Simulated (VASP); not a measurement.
# K2PbS2O8 (R-3m) in VASP: electric field gradients with r2SCAN

Aim: the electric field gradients of K2PbS2O8 with r2SCAN.

Program: VASP 6.6.1. These are calculated values, not measurements. Logs are shortened: lines on timing, memory, paths and dates and some standing lists are left out, and cuts for length are marked.

### 1 The cell of the first run

Symmetry: R-3m, No. 166, trigonal system. The conventional cell has a = 5.497 Å, b = 5.497 Å, c = 20.864 Å, α = 90.00°, β = 90.00°, γ = 120.00°. K (site symmetry 3m) has 10 O at 2.70 to 2.86 Å and 3 S at 3.43 Å and 3 K at 3.50 Å within 3.6 Å. Pb (site symmetry -3m) has 12 O at 2.63 to 3.17 Å and 6 S at 3.49 Å within 3.5 Å. S (site symmetry 3m) has 4 O at 1.49 to 1.50 Å within 2.0 Å. O (site symmetry 3m) has 1 S at 1.49 Å within 2.0 Å. O (site symmetry m) has 1 S at 1.50 Å within 2.0 Å.

### 2 Electric field gradients, r2SCAN

The input, POSCAR:

```
K2PbS2O8
1.0
    2.7484996439      1.5868470093      6.9546700000
   -2.7484996439      1.5868470093      6.9546700000
    0.0000000000     -3.1736940186      6.9546700000
K Pb S O
2 1 2 8
Direct
    0.7979791268      0.7979791268      0.7979791268
    0.2020208732      0.2020208732      0.2020208732
    0.0000000000      0.0000000000      0.0000000000
    0.4025058363      0.4025058363      0.4025058363
    0.5974941637      0.5974941637      0.5974941637
    0.3312971603      0.3312971603      0.3312971603
    0.6687028397      0.6687028397      0.6687028397
    0.7237084314      0.2787833106      0.2787833106
    0.2787833106      0.7237084314      0.2787833106
    0.2787833106      0.2787833106      0.7237084314
    0.7212166894      0.7212166894      0.2762915686
    0.7212166894      0.2762915686      0.7212166894
    0.2762915686      0.7212166894      0.7212166894
```

The input, INCAR.step1:

```
SYSTEM = K2PbS2O8
PREC = Accurate
ENCUT = 520
ISMEAR = -1
SIGMA = 0.02
LREAL = .FALSE.
LASPH = .TRUE.
NELM = 100
NBANDS = 58
GGA = PE
ALGO = Normal
EDIFF = 1E-4
LWAVE = .TRUE.
LCHARG = .FALSE.
```

The input, INCAR.step2:

```
SYSTEM = K2PbS2O8
PREC = Accurate
ENCUT = 520
EDIFF = 1E-8
ISMEAR = -1
SIGMA = 0.02
LREAL = .FALSE.
LASPH = .TRUE.
NELM = 100
ALGO = Normal
ISIF = 2
LWAVE = .FALSE.
LCHARG = .FALSE.
METAGGA = R2SCAN
LMIXTAU = .TRUE.
LEFG = .TRUE.
NBANDS = 58
ISTART = 1
```

The input, KPOINTS:

```
Automatic mesh
0
G
  5 5 5
  0 0 0
```

Potentials or basis: VASP PAW PBE potentials, release 64 (K_sv, Pb_d, S, O).

Run with:

```console
$ cat potpaw_PBE.64/K_sv/POTCAR potpaw_PBE.64/Pb_d/POTCAR potpaw_PBE.64/S/POTCAR potpaw_PBE.64/O/POTCAR > POTCAR
$ cp INCAR.step1 INCAR
$ mpirun -np 1 vasp_std > vasp.out
$ cp INCAR.step2 INCAR
$ mpirun -np 1 vasp_std > vasp.out
```

OUTCAR:

```text
SYSTEM = K2PbS2O8
   PREC = Accurate
   ENCUT = 520
   EDIFF = 1E-8
   ISMEAR = -1
   LREAL = .FALSE.
   LASPH = .TRUE.
   NELM = 100
   ISIF = 2
   METAGGA = R2SCAN
   ISTART = 1

 ion  position               nearest neighbor table
   1  0.798  0.798  0.798-   7 2.70  10 2.86  10 2.86   8 2.86   9 2.86   9 2.86   8 2.86  12 2.86
                            13 2.86  11 2.86   2 3.50   2 3.50   2 3.50
   2  0.202  0.202  0.202-   6 2.70  11 2.86  11 2.86  13 2.86  12 2.86  13 2.86  12 2.86   8 2.86
                             9 2.86  10 2.86   1 3.50   1 3.50   1 3.50
   3  0.000  0.000  0.000-   8 2.63   9 2.63  12 2.63  13 2.63  10 2.63  11 2.63
   4  0.403  0.403  0.403-   6 1.49   8 1.50   9 1.50  10 1.50
   5  0.597  0.597  0.597-   7 1.49  12 1.50  13 1.50  11 1.50
   6  0.331  0.331  0.331-   4 1.49   2 2.70
   7  0.669  0.669  0.669-   5 1.49   1 2.70
   8  0.724  0.279  0.279-   4 1.50   3 2.63   1 2.86   1 2.86   2 2.86
   9  0.279  0.724  0.279-   4 1.50   3 2.63   1 2.86   1 2.86   2 2.86
  10  0.279  0.279  0.724-   4 1.50   3 2.63   1 2.86   1 2.86   2 2.86
  11  0.721  0.721  0.276-   5 1.50   3 2.63   2 2.86   2 2.86   1 2.86
  12  0.721  0.276  0.721-   5 1.50   3 2.63   2 2.86   2 2.86   1 2.86
  13  0.276  0.721  0.721-   5 1.50   3 2.63   2 2.86   2 2.86   1 2.86

  LATTYP: Found a trigonal (rhomboedric) cell.
 ALAT       =     7.6445908022
 COS(alpha) =     0.7414688496

  Lattice vectors:

 A1 = (   2.7484996439,   1.5868470093,   6.9546700000)
 A2 = (  -2.7484996439,   1.5868470093,   6.9546700000)
 A3 = (   0.0000000000,  -3.1736940186,   6.9546700000)

Analysis of symmetry for initial positions (statically):
=====================================================================
 Subroutine PRICEL returns:
 Original cell was already a primitive cell.

 Routine SETGRP: Setting up the symmetry group for a
 trigonal (rhombohedral) supercell.

 Subroutine GETGRP returns: Found 12 space group operations
 (whereof 12 operations were pure point group operations)
 out of a pool of 12 trial point group operations.

The static configuration has the point symmetry D_3d.

Analysis of symmetry for dynamics (positions and initial velocities):
=====================================================================
 Subroutine PRICEL returns:
 Original cell was already a primitive cell.

 Routine SETGRP: Setting up the symmetry group for a
 trigonal (rhombohedral) supercell.

 Subroutine GETGRP returns: Found 12 space group operations
 (whereof 12 operations were pure point group operations)
 out of a pool of 12 trial point group operations.

The dynamic configuration has the point symmetry D_3d.

 Subroutine INISYM returns: Found 12 space group operations
 (whereof 12 operations are pure point group operations),
 and found     1 'primitive' translations

----------------------------------------------------------------------------------------

                                     Primitive cell

  volume of cell :     181.9946

  direct lattice vectors                    reciprocal lattice vectors
     2.748499644  1.586847009  6.954670000     0.181917433  0.105030079  0.047929425
    -2.748499644  1.586847009  6.954670000    -0.181917433  0.105030079  0.047929425
     0.000000000 -3.173694019  6.954670000     0.000000000 -0.210060158  0.047929425

  length of vectors
     7.644590802  7.644590802  7.644590802     0.215458812  0.215458812  0.215458812

  position of ions in fractional coordinates (direct lattice)
     0.797979127  0.797979127  0.797979127
     0.202020873  0.202020873  0.202020873
     0.000000000  0.000000000  0.000000000
     0.402505836  0.402505836  0.402505836
     0.597494164  0.597494164  0.597494164
     0.331297160  0.331297160  0.331297160
     0.668702840  0.668702840  0.668702840
     0.723708431  0.278783311  0.278783311
[... 112 lines left out ...]
   METAGGA = R2SCAN    functional components
   LHFCALC =     F    Hartree Fock is set to
   AEXX    =    0.0000 exact exchange contribution
   IVDW    =     0    specifies the selected vdW correction
   LEPSILON=     F    determine dielectric tensor
   LRPA    =     F    only Hartree local field effects (RPA)
 non-spin polarized calculation
  energy-cutoff  :      520.00
  volume of cell :      181.99
 maximum number of plane-waves:      4921
 NGX is ok and might be reduce to    60
   NGX = 29   NGY = 29   NGZ = 29

 number of electron      92.0000003 magnetization

 Free energy of the ion-electron system (eV)
  ---------------------------------------------------
  ext. energy  EPLUGINS =         0.00000000
  ---------------------------------------------------
  free energy    TOTEN  =      -156.34099254 eV

  energy without entropy =     -156.34099254  energy(sigma->0) =     -156.34099254

 E-fermi :   1.8022     XC(G=0): -10.3553

 val. band max:        1.3039894482   @ k =  -0.4000   0.4000   0.0000
 cond. band min:       6.4908531867   @ k =   0.4000  -0.0000  -0.0000
 fundamental gap:      5.1868637385
 Fermi energy:         1.8021938010

 k-point     1 :       0.0000    0.0000    0.0000
  band No.  band energies     occupation
      1     -27.1217      2.00000
      2     -27.0392      2.00000
      3     -22.5427      2.00000
      4     -22.4332      2.00000
      5     -18.3217      2.00000
      6     -18.2922      2.00000
[... 1148 lines left out ...]
     57      11.5023      0.00000
     58      12.3607      0.00000

------------------------ aborting loop because EDIFF is reached ----------------------------------------

  FORCE on cell =-STRESS in cart. coord.  units (eV):
  Direction    XX          YY          ZZ          XY          YZ          ZX
  --------------------------------------------------------------------------------------
  -------------------------------------------------------------------------------------
  Total       -3.1016162     -3.1016162     -3.3808162     -0.0000000     -0.0000000      0.0000000
  in kB      -27.3048706    -27.3048706    -29.7627885     -0.0000000     -0.0000000      0.0000000
  external PRESSURE =     -28.1241766 kB  Pullay stress =       0.0000000 kB

 VOLUME and BASIS-vectors are now :
 -----------------------------------------------------------------------------
  energy-cutoff  :      520.00
  volume of cell :      181.99
      direct lattice vectors                 reciprocal lattice vectors
     2.748499644  1.586847009  6.954670000     0.181917433  0.105030079  0.047929425
    -2.748499644  1.586847009  6.954670000    -0.181917433  0.105030079  0.047929425
     0.000000000 -3.173694019  6.954670000     0.000000000 -0.210060158  0.047929425

 POSITION                                       TOTAL-FORCE (eV/Angst)
 -----------------------------------------------------------------------------------
      0.00000      0.00000     16.64904         0.000000     -0.000000      0.024194
      0.00000      0.00000      4.21497         0.000000     -0.000000     -0.024194
      0.00000      0.00000      0.00000         0.000000     -0.000000      0.000000
      0.00000      0.00000      8.39789         0.000000     -0.000000      0.096393
      0.00000      0.00000     12.46612         0.000000     -0.000000     -0.096393
      0.00000      0.00000      6.91219         0.000000     -0.000000      0.784375
      0.00000      0.00000     13.95182         0.000000     -0.000000     -0.784375
      1.22288      0.70603      8.91085        -0.644583     -0.372150     -0.314479
     -1.22288      0.70603      8.91085         0.644583     -0.372150     -0.314479
      0.00000     -1.41206      8.91085         0.000000      0.744300     -0.314479
      0.00000      1.41206     11.95316         0.000000     -0.744300      0.314479
      1.22288     -0.70603     11.95316        -0.644583      0.372150      0.314479
     -1.22288     -0.70603     11.95316         0.644583      0.372150      0.314479
 -----------------------------------------------------------------------------------
    total drift:                                0.000000      0.000000      0.000000

  FREE ENERGIE OF THE ION-ELECTRON SYSTEM (eV)
  ---------------------------------------------------
  free  energy   TOTEN  =      -156.3409925357 eV

  energy  without entropy=     -156.3409925357  energy(sigma->0) =     -156.34099254

 Electric field gradients (V/A^2)
---------------------------------------------------------------------
 ion       V_xx      V_yy      V_zz      V_xy      V_xz      V_yz
---------------------------------------------------------------------
   1       1.520     1.520    -3.040    -0.000    -0.000    -0.000
   2       1.520     1.520    -3.040     0.000     0.000    -0.000
   3      63.894    63.894  -127.788    -0.000     0.000    -0.000
   4       3.970     3.970    -7.941     0.000     0.000     0.000
   5       3.970     3.970    -7.941     0.000     0.000     0.000
   6     -67.978   -67.978   135.956     0.000     0.000     0.000
   7     -67.978   -67.978   135.956    -0.000    -0.000     0.000
   8      71.188   -26.778   -44.410    84.841    50.282    29.030
   9      71.188   -26.778   -44.410   -84.841   -50.282    29.030
  10     -75.761   120.171   -44.410     0.000     0.000   -58.060
  11     -75.761   120.171   -44.410     0.000     0.000   -58.060
  12      71.188   -26.778   -44.410   -84.841   -50.282    29.030
  13      71.188   -26.778   -44.410    84.841    50.282    29.030
---------------------------------------------------------------------

 Electric field gradients after diagonalization (V/A^2)
 (convention: |V_zz| > |V_xx| > |V_yy|)
----------------------------------------------------------------------
 ion       V_xx      V_yy      V_zz     asymmetry (V_yy - V_xx)/ V_zz
----------------------------------------------------------------------
   1       1.520     1.520    -3.040       0.000
   2       1.520     1.520    -3.040       0.000
   3      63.894    63.894  -127.788       0.000
   4       3.970     3.970    -7.941       0.000
   5       3.970     3.970    -7.941       0.000
   6     -67.978   -67.978   135.956       0.000
   7     -67.978   -67.978   135.956       0.000
   8     -75.761   -62.831   138.592       0.093
   9     -75.761   -62.831   138.592       0.093
  10     -75.761   -62.831   138.592       0.093
  11     -75.761   -62.831   138.592       0.093
  12     -75.761   -62.831   138.592       0.093
  13     -75.761   -62.831   138.592       0.093
----------------------------------------------------------------------

           NMR quadrupolar parameters

 Cq : quadrupolar parameter    Cq=e*Q*V_zz/h
 eta: asymmetry parameters     (V_yy - V_xx)/ V_zz
 Q  : nuclear electric quadrupole moment in mb (millibarn)
----------------------------------------------------------------------
 ion       Cq(MHz)       eta       Q (mb)
----------------------------------------------------------------------
   1      -0.007       0.000       1.000
   2      -0.007       0.000       1.000
   3      -0.309       0.000       1.000
   4      -0.019       0.000       1.000
   5      -0.019       0.000       1.000
   6       0.329       0.000       1.000
   7       0.329       0.000       1.000
   8       0.335       0.093       1.000
   9       0.335       0.093       1.000
  10       0.335       0.093       1.000
  11       0.335       0.093       1.000
  12       0.335       0.093       1.000
  13       0.335       0.093       1.000
----------------------------------------------------------------------
```

It took 16 min on 1 thread of Intel Xeon 6975P-C (Granite Rapids), shared host; peak memory 0.64 GiB.

What came out:

```
Free energy                             : -156.3410 eV
Pressure                                : -2.8 GPa
Largest force                           : 0.808 eV/Å
Band gap on the k mesh                  : 5.19 eV (least direct gap 5.42 eV)
Largest electric field gradient by atom : K -3.0; Pb -127.8; S -7.9; O +136.0, +138.6 (each value once) V/Å²
```

Forces in eV/Å, atoms in the order of the input:
```
K    0.000  0.000  0.024
K    0.000  0.000 -0.024
Pb   0.000  0.000  0.000
S    0.000  0.000  0.096
S    0.000  0.000 -0.096
O    0.000  0.000  0.784
O    0.000  0.000 -0.784
O   -0.645 -0.372 -0.314
O    0.645 -0.372 -0.314
O    0.000  0.744 -0.314
O    0.000 -0.744  0.314
O   -0.645  0.372  0.314
O    0.645  0.372  0.314
```

Electric field gradients, principal values (V/Å²):
```tsv
atom	least	middle	greatest (by size)
1 K	1.520	1.520	-3.040
2 K	1.520	1.520	-3.040
3 Pb	63.894	63.894	-127.788
4 S	3.970	3.970	-7.941
5 S	3.970	3.970	-7.941
6 O	-67.978	-67.978	135.956
7 O	-67.978	-67.978	135.956
8 O	-62.831	-75.761	138.592
9 O	-62.831	-75.761	138.592
10 O	-62.831	-75.761	138.592
11 O	-62.831	-75.761	138.592
12 O	-62.831	-75.761	138.592
13 O	-62.831	-75.761	138.592
```

Caveat: without QUAD_EFG the Cq values of the log hold for a quadrupole moment of 1 mb, not for the nuclei; the PAW data sets were made with another functional, which shifts forces and pressure a little; spin-orbit coupling is left out, which moves the levels of the heavy elements.
